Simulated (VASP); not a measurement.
## RbCaBr3 in VASP 6.6.1, single-point calculation

INCAR

```
LCHARG = .FALSE.
IBRION = -1
EDIFF = 1E-7
ENCUT = 520
LASPH = .FALSE.
ISMEAR = -1
LWAVE = .FALSE.
NSW = 0
SIGMA = 0.02
ISIF = 2
PREC = Accurate
METAGGA = MBJ
LREAL = .FALSE.
NELM = 84
NBANDS = 44
```

KPOINTS

```
KPOINTS created by Atomic Simulation Environment
0
Gamma
4 4 4
0 0 0
```

POSCAR

```
Rb Ca Br
 1.0000000000000000
     5.8048722764000003    0.0000000000000000    0.0000000000000000
     0.0000000000000000    5.8048722764000003    0.0000000000000000
     0.0000000000000000    0.0000000000000000    5.6354020367000004
 Rb  Ca  Br
   1   1   3
Cartesian
  2.9024361382000006  2.9024361382000006  2.8177010183500006
  0.0000000000000000  0.0000000000000000  0.0000000000000000
  2.9024361382000006  0.0000000000000000  0.0000000000000000
  0.0000000000000000  2.9024361382000006  0.0000000000000000
  0.0000000000000000  0.0000000000000000  2.8177010183500006
```

The recommended PBE PAW datasets give the neutral cell 40 valence electrons.

Command

```
mpirun -np 1 vasp_std
```

OSZICAR

```
N       E                     dE             d eps       ncg     rms          rms(c)
DAV:   1     0.897840151247E+03    0.89784E+03   -0.16509E+04  1584   0.780E+02
DAV:   2     0.617133800944E+03   -0.28071E+03   -0.26752E+03  1848   0.196E+02
DAV:   3     0.593413511297E+03   -0.23720E+02   -0.23467E+02  2440   0.530E+01
DAV:   4     0.592698638825E+03   -0.71487E+00   -0.70563E+00  2276   0.787E+00
DAV:   5     0.592686293630E+03   -0.12345E-01   -0.12344E-01  2168   0.806E-01    0.561E+00
DAV:   6     0.591999746918E+03   -0.68655E+00   -0.22295E+01  2352   0.186E+01    0.164E+01
DAV:   7     0.591466846138E+03   -0.53290E+00   -0.29790E+00  1948   0.596E+00    0.166E+01
DAV:   8     0.590899473984E+03   -0.56737E+00   -0.11255E+00  1712   0.427E+00    0.154E+01
DAV:   9     0.591689370208E+03    0.78990E+00   -0.55914E-01  1696   0.255E+00    0.143E+01
DAV:  10     0.597157287915E+03    0.54679E+01   -0.11219E+01  1656   0.137E+01    0.184E+01
...
DAV:  76     0.615363169096E+03   -0.16067E+02   -0.12549E+02  2216   0.759E+01    0.161E+02
DAV:  77     0.618528930686E+03    0.31658E+01   -0.36095E+01  2104   0.459E+01    0.114E+02
DAV:  78     0.609515732000E+03   -0.90132E+01   -0.71259E+01  1928   0.619E+01    0.213E+02
DAV:  79     0.612280231748E+03    0.27645E+01   -0.63990E+01  2028   0.956E+01    0.179E+02
DAV:  80     0.603121619026E+03   -0.91586E+01   -0.12421E+02  1912   0.880E+01    0.171E+02
DAV:  81     0.607666039691E+03    0.45444E+01   -0.62600E+01  2080   0.759E+01    0.127E+02
DAV:  82     0.610378716815E+03    0.27127E+01   -0.24697E+01  1632   0.429E+01    0.139E+02
DAV:  83     0.606085339495E+03   -0.42934E+01   -0.30402E+01  1720   0.528E+01    0.133E+02
DAV:  84     0.612160657502E+03    0.60753E+01   -0.36859E+01  1848   0.339E+01
   1 F= 0.61216066E+03 E0= 0.61216066E+03  d E =-.275240E-12
```

Standard output (part)

```
POSCAR found type information on POSCAR RbCaBr
 POSCAR found :  3 types and       5 ions
 LDA part: xc-table for (None), standard interpolation
 POSCAR, INCAR and KPOINTS ok, starting setup
 WAVECAR not read
 entering main loop
|     The electronic self-consistency was not achieved in the given           |
|     number of steps (NELM). The forces and other quantities evaluated       |
|     might not be reliable so examine the results carefully. If you find     |
|     spurious results, we suggest increasing NELM, if you were close to      |
|     convergence or switching to a different ALGO or adjusting the           |
|     density mixing parameters otherwise.                                    |
```

It didn't converge.

The run took about 13 min on one core of a shared host (Intel Xeon Platinum 8488C) and held 0.41 GiB at most.
